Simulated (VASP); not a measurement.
# LuSe (Fm-3m) in VASP: notebook, part 2 of 2

VASP 6.6.1. The steps go on from the part before.

**4. Electric field gradients, PBEsol (22.54 Å³/atom)**

This run uses another cell than the first one, of 22.54 Å³/atom.

Contents of INCAR:

```
  PREC = Accurate
  ENCUT = 520
  EDIFF = 1E-8
  ISMEAR = -1
  SIGMA = 0.02
  LREAL = F
  LASPH = T
  NELM = 80
  ALGO = Normal
  ISIF = 2
  LWAVE = F
  LCHARG = F
  GGA = PS
  LEFG = T
  NBANDS = 22
```

Contents of KPOINTS:

```
regular mesh
0
Gamma
  9 9 9
```

Contents of POSCAR:

```
LuSe
1.0
    0.0000000000      2.8246884178      2.8246884178
    2.8246884178      0.0000000000      2.8246884178
    2.8246884178      2.8246884178      0.0000000000
Lu Se
1 1
Direct
    0.0000000000      0.0000000000      0.0000000000
    0.5000000000      0.5000000000      0.5000000000
```

Potentials or basis: VASP PAW PBE potentials, release 64 (Lu, Se).

The run is started by

```bash
$ cat potpaw_PBE.64/Lu/POTCAR potpaw_PBE.64/Se/POTCAR > POTCAR
$ mpirun -np 1 vasp_std > vasp.out
```

OUTCAR:

```text
PREC = Accurate
   ENCUT = 520
   EDIFF = 1E-8
   ISMEAR = -1
   LREAL = F
   LASPH = T
   NELM = 80
   ISIF = 2
   GGA = PS

 ion  position               nearest neighbor table
   1  0.000  0.000  0.000-   2 2.82   2 2.82   2 2.82   2 2.82   2 2.82   2 2.82
   2  0.500  0.500  0.500-   1 2.82   1 2.82   1 2.82   1 2.82   1 2.82   1 2.82

  LATTYP: Found a face centered cubic cell.
 ALAT       =     5.6493768356

  Lattice vectors:

 A1 = (   0.0000000000,   2.8246884178,   2.8246884178)
 A2 = (   2.8246884178,   0.0000000000,   2.8246884178)
 A3 = (   2.8246884178,   2.8246884178,   0.0000000000)

Analysis of symmetry for initial positions (statically):
=====================================================================
 Subroutine PRICEL returns:
 Original cell was already a primitive cell.

 Routine SETGRP: Setting up the symmetry group for a
 face centered cubic supercell.

 Subroutine GETGRP returns: Found 48 space group operations
 (whereof 48 operations were pure point group operations)
 out of a pool of 48 trial point group operations.

The static configuration has the point symmetry O_h .

Analysis of symmetry for dynamics (positions and initial velocities):
=====================================================================
 Subroutine PRICEL returns:
 Original cell was already a primitive cell.

 Routine SETGRP: Setting up the symmetry group for a
 face centered cubic supercell.

 Subroutine GETGRP returns: Found 48 space group operations
 (whereof 48 operations were pure point group operations)
 out of a pool of 48 trial point group operations.

The dynamic configuration has the point symmetry O_h .

 Subroutine INISYM returns: Found 48 space group operations
 (whereof 48 operations are pure point group operations),
 and found     1 'primitive' translations

----------------------------------------------------------------------------------------

                                     Primitive cell

  volume of cell :      45.0756

  direct lattice vectors                    reciprocal lattice vectors
     0.000000000  2.824688418  2.824688418    -0.177010674  0.177010674  0.177010674
     2.824688418  0.000000000  2.824688418     0.177010674 -0.177010674  0.177010674
     2.824688418  2.824688418  0.000000000     0.177010674  0.177010674 -0.177010674

  length of vectors
     3.994712670  3.994712670  3.994712670     0.306591480  0.306591480  0.306591480

  position of ions in fractional coordinates (direct lattice)
     0.000000000  0.000000000  0.000000000
     0.500000000  0.500000000  0.500000000

  ion indices of the primitive-cell ions
   primitive index   ion index
                 1           1
                 2           2

----------------------------------------------------------------------------------------

 KPOINTS: regular mesh

Automatic generation of k-mesh.
 Grid dimensions read from file:
[... 69 lines left out ...]
   IBRION =     -1    ionic relax: 0-MD 1-quasi-New 2-CG
   NFREE  =      0    steps in history (QN), initial steepest desc. (CG)
   ISIF   =      2    stress and relaxation
   ISYM   =      2    0-nonsym 1-usesym 2-fastsym
   POTIM  = 0.5000    time-step for ionic-motion
   TEBEG  =    0.0;   TEEND  =   0.0 temperature during run
   PSTRESS=    0.0 pullay stress
   NELECT =      31.0000    total number of electrons
   NUPDOWN=      -1.0000    fix difference up-down
   EMIN   =  10.00;   EMAX   =-10.00  energy-range for DOS
   EFERMI =   0.00;   METHOD = LEGACY
   ISMEAR =    -1;   SIGMA  =   0.02  broadening in eV -4-tet -1-fermi 0-gaus
   EFERMI_NEDOS =   21; number of points for ismear=-14 and -15
   IALGO  =     38    algorithm
   IMIX   =      4    mixing-type and parameters
     AMIX     =   0.40;   BMIX     =  1.00
     AMIX_MAG =   1.60;   BMIX_MAG =  1.00
  volume/ion in A,a.u.               =      22.54       152.09
  Fermi-wavevector in a.u.,A,eV,Ry     =   1.445045  2.730740 28.411093  2.088156
  Thomas-Fermi vector in A             =   2.563272
   LORBIT       =      0    0 simple, 1 ext, 2 COOP (PROOUT), +10 PAW based schemes
   GGA     = PS    functional components
   LHFCALC =     F    Hartree Fock is set to
   AEXX    =    0.0000 exact exchange contribution
   IVDW    =     0    specifies the selected vdW correction
   LEPSILON=     F    determine dielectric tensor
   LRPA    =     F    only Hartree local field effects (RPA)
 non-spin polarized calculation
  energy-cutoff  :      520.00
  volume of cell :       45.08
 maximum number of plane-waves:      1243
 NGX is ok and might be reduce to    30
   NGX = 15   NGY = 15   NGZ = 15

 number of electron      31.0000004 magnetization

 Free energy of the ion-electron system (eV)
  ---------------------------------------------------
  ext. energy  EPLUGINS =         0.00000000
  ---------------------------------------------------
  free energy    TOTEN  =       -12.01181686 eV

  energy without entropy =      -12.00935265  energy(sigma->0) =      -12.01058475

 E-fermi :   5.5053     XC(G=0): -11.0517

 val. band max:        5.4772906943   @ k =   0.2222   0.0000   0.0000
 cond. band min:       5.5148027947   @ k =   0.4444   0.2222   0.1111
 fundamental gap:      0.0375121005
 Fermi energy:         5.5052910156

 k-point     1 :       0.0000    0.0000    0.0000
  band No.  band energies     occupation
      1     -51.9652      2.00000
      2     -22.6223      2.00000
      3     -22.6223      2.00000
      4     -22.6223      2.00000
      5     -10.2190      2.00000
      6      -0.8109      2.00000
[... 589 lines left out ...]
     21       9.3604      0.00000
     22      13.3832      0.00000

 [... further k-points ...]

------------------------ aborting loop because EDIFF is reached ----------------------------------------

  FORCE on cell =-STRESS in cart. coord.  units (eV):
  Direction    XX          YY          ZZ          XY          YZ          ZX
  --------------------------------------------------------------------------------------
  -------------------------------------------------------------------------------------
  Total       -1.0961911     -1.0961911     -1.0961911     -0.0000000      0.0000000      0.0000000
  in kB      -38.9632527    -38.9632527    -38.9632527     -0.0000000      0.0000000      0.0000000
  external PRESSURE =     -38.9632527 kB  Pullay stress =       0.0000000 kB

 VOLUME and BASIS-vectors are now :
 -----------------------------------------------------------------------------
  energy-cutoff  :      520.00
  volume of cell :       45.08
      direct lattice vectors                 reciprocal lattice vectors
     0.000000000  2.824688418  2.824688418    -0.177010674  0.177010674  0.177010674
     2.824688418  0.000000000  2.824688418     0.177010674 -0.177010674  0.177010674
     2.824688418  2.824688418  0.000000000     0.177010674  0.177010674 -0.177010674

 POSITION                                       TOTAL-FORCE (eV/Angst)
 -----------------------------------------------------------------------------------
      0.00000      0.00000      0.00000         0.000000      0.000000     -0.000000
      2.82469      2.82469      2.82469        -0.000000     -0.000000      0.000000
 -----------------------------------------------------------------------------------
    total drift:                               -0.000000      0.000000      0.000000

  FREE ENERGIE OF THE ION-ELECTRON SYSTEM (eV)
  ---------------------------------------------------
  free  energy   TOTEN  =       -12.0118168554 eV

  energy  without entropy=      -12.0093526515  energy(sigma->0) =      -12.01058475

 Electric field gradients (V/A^2)
---------------------------------------------------------------------
 ion       V_xx      V_yy      V_zz      V_xy      V_xz      V_yz
---------------------------------------------------------------------
   1      -0.000     0.000    -0.000    -0.003    -0.003    -0.003
   2      -0.000     0.000     0.000    -0.000    -0.000    -0.000
---------------------------------------------------------------------

 Electric field gradients after diagonalization (V/A^2)
 (convention: |V_zz| > |V_xx| > |V_yy|)
----------------------------------------------------------------------
 ion       V_xx      V_yy      V_zz     asymmetry (V_yy - V_xx)/ V_zz
----------------------------------------------------------------------
   1       0.003     0.003    -0.006       0.000
   2       0.000     0.000    -0.000       0.000
----------------------------------------------------------------------

           NMR quadrupolar parameters

 Cq : quadrupolar parameter    Cq=e*Q*V_zz/h
 eta: asymmetry parameters     (V_yy - V_xx)/ V_zz
 Q  : nuclear electric quadrupole moment in mb (millibarn)
----------------------------------------------------------------------
 ion       Cq(MHz)       eta       Q (mb)
----------------------------------------------------------------------
   1      -0.000       0.000       1.000
   2      -0.000       0.000       1.000
----------------------------------------------------------------------
```

OSZICAR:

```text
N       E                     dE             d eps       ncg     rms          rms(c)
DAV:   1     0.144265037286E+03    0.14427E+03   -0.12417E+04  2104   0.441E+03
DAV:   2     0.415842282793E+00   -0.14385E+03   -0.13646E+03  1770   0.496E+02
DAV:   3    -0.117299520783E+02   -0.12146E+02   -0.11902E+02  1844   0.872E+01
DAV:   4    -0.121908930108E+02   -0.46094E+00   -0.45882E+00  2042   0.161E+01
DAV:   5    -0.122066504974E+02   -0.15757E-01   -0.15752E-01  2040   0.273E+00    0.629E+00
DAV:   6    -0.120409925077E+02    0.16566E+00   -0.33468E-01  2430   0.283E+01    0.347E+00
DAV:   7    -0.120151575366E+02    0.25835E-01   -0.18169E-01  2392   0.463E+00    0.860E-01
DAV:   8    -0.120117617656E+02    0.33958E-02   -0.19770E-02  2456   0.301E+00    0.122E-01
DAV:   9    -0.120117562613E+02    0.55044E-05   -0.18777E-03  2454   0.865E-01    0.752E-02
DAV:  10    -0.120118176508E+02   -0.61390E-04   -0.28518E-04  2408   0.237E-01    0.207E-02
DAV:  11    -0.120118167918E+02    0.85895E-06   -0.27628E-05  2574   0.841E-02    0.527E-03
DAV:  12    -0.120118169832E+02   -0.19139E-06   -0.37722E-06  1794   0.123E-02    0.144E-03
DAV:  13    -0.120118169086E+02    0.74654E-07   -0.17575E-07  2412   0.571E-03    0.631E-04
DAV:  14    -0.120118168422E+02    0.66338E-07   -0.43766E-08  1756   0.159E-03    0.623E-04
DAV:  15    -0.120118168643E+02   -0.22097E-07   -0.65678E-09  1232   0.527E-04    0.821E-05
DAV:  16    -0.120118168554E+02    0.88748E-08   -0.14400E-09   998   0.259E-04
   1 F= -.12011817E+02 E0= -.12010585E+02  d E =-.246420E-02
```

stdout:

```text
POSCAR found type information on POSCAR LuSe
 POSCAR found :  2 types and       2 ions
 scaLAPACK will be used
 -----------------------------------------------------------------------------
|                                                                             |
|                                                                             |
|     You enforced a specific xc type in the INCAR file but a different       |
|     I HOPE YOU KNOW WHAT YOU ARE DOING!                                     |
|                                                                             |
 -----------------------------------------------------------------------------

 LDA part: xc-table for (Slater+PW92), standard interpolation
 POSCAR, INCAR and KPOINTS ok, starting setup
 FFT: planning ... GRIDC
 FFT: planning ... GRID_SOFT
 FFT: planning ... GRID
 WAVECAR not read
 entering main loop
ion   1

ion   2
```

Run time: 49 s. Hardware: 1 thread of Intel Xeon 8481C, shared host; peak memory 0.2 GiB.

Results:

* Free energy: -12.0118 eV
* Pressure: -3.9 GPa
* Band gap on the k mesh: zero (an odd number of electrons rules out a gap without spin polarisation)
* Largest electric field gradient by atom: under 0.05 V/Å² on every atom

Caveat: the cell stands under tension; the PAW data sets were made with another functional, which shifts forces and pressure a little; spin-orbit coupling is left out, which moves the levels of the heavy elements; an odd number of electrons without spin polarisation forces a metal; a magnetic or distorted state may lie lower.

**5. Summary**

| cell | gap on the mesh (eV) | pressure (GPa) |
| --- | --- | --- |
| a = 3.916 Å, angles 60.0°, 2 atoms | none | 1.1 |
| a = 3.930 Å, angles 60.0°, 2 atoms | none | 0.1 |
| a = 3.995 Å, angles 60.0°, 2 atoms | none | -3.9 |

Alike in all rows: task electric field gradients; level PBEsol; potentials or basis VASP PAW PBE potentials, release 64 (Lu, Se); no spin polarisation; k mesh 9 × 9 × 9; cutoff (eV) 520; smearing fermi-dirac 0.02 eV.

Caveats: the PAW data sets were made with another functional, which shifts forces and pressure a little; spin-orbit coupling is left out, which moves the levels of the heavy elements; an odd number of electrons without spin polarisation forces a metal; a magnetic or distorted state may lie lower; the cell stands under tension (at least some runs).

Total energies depend on the potentials used, so only differences within one code and one set of settings carry meaning.

The gap in the log of VASP goes by the Fermi energy; the results here count the filled bands.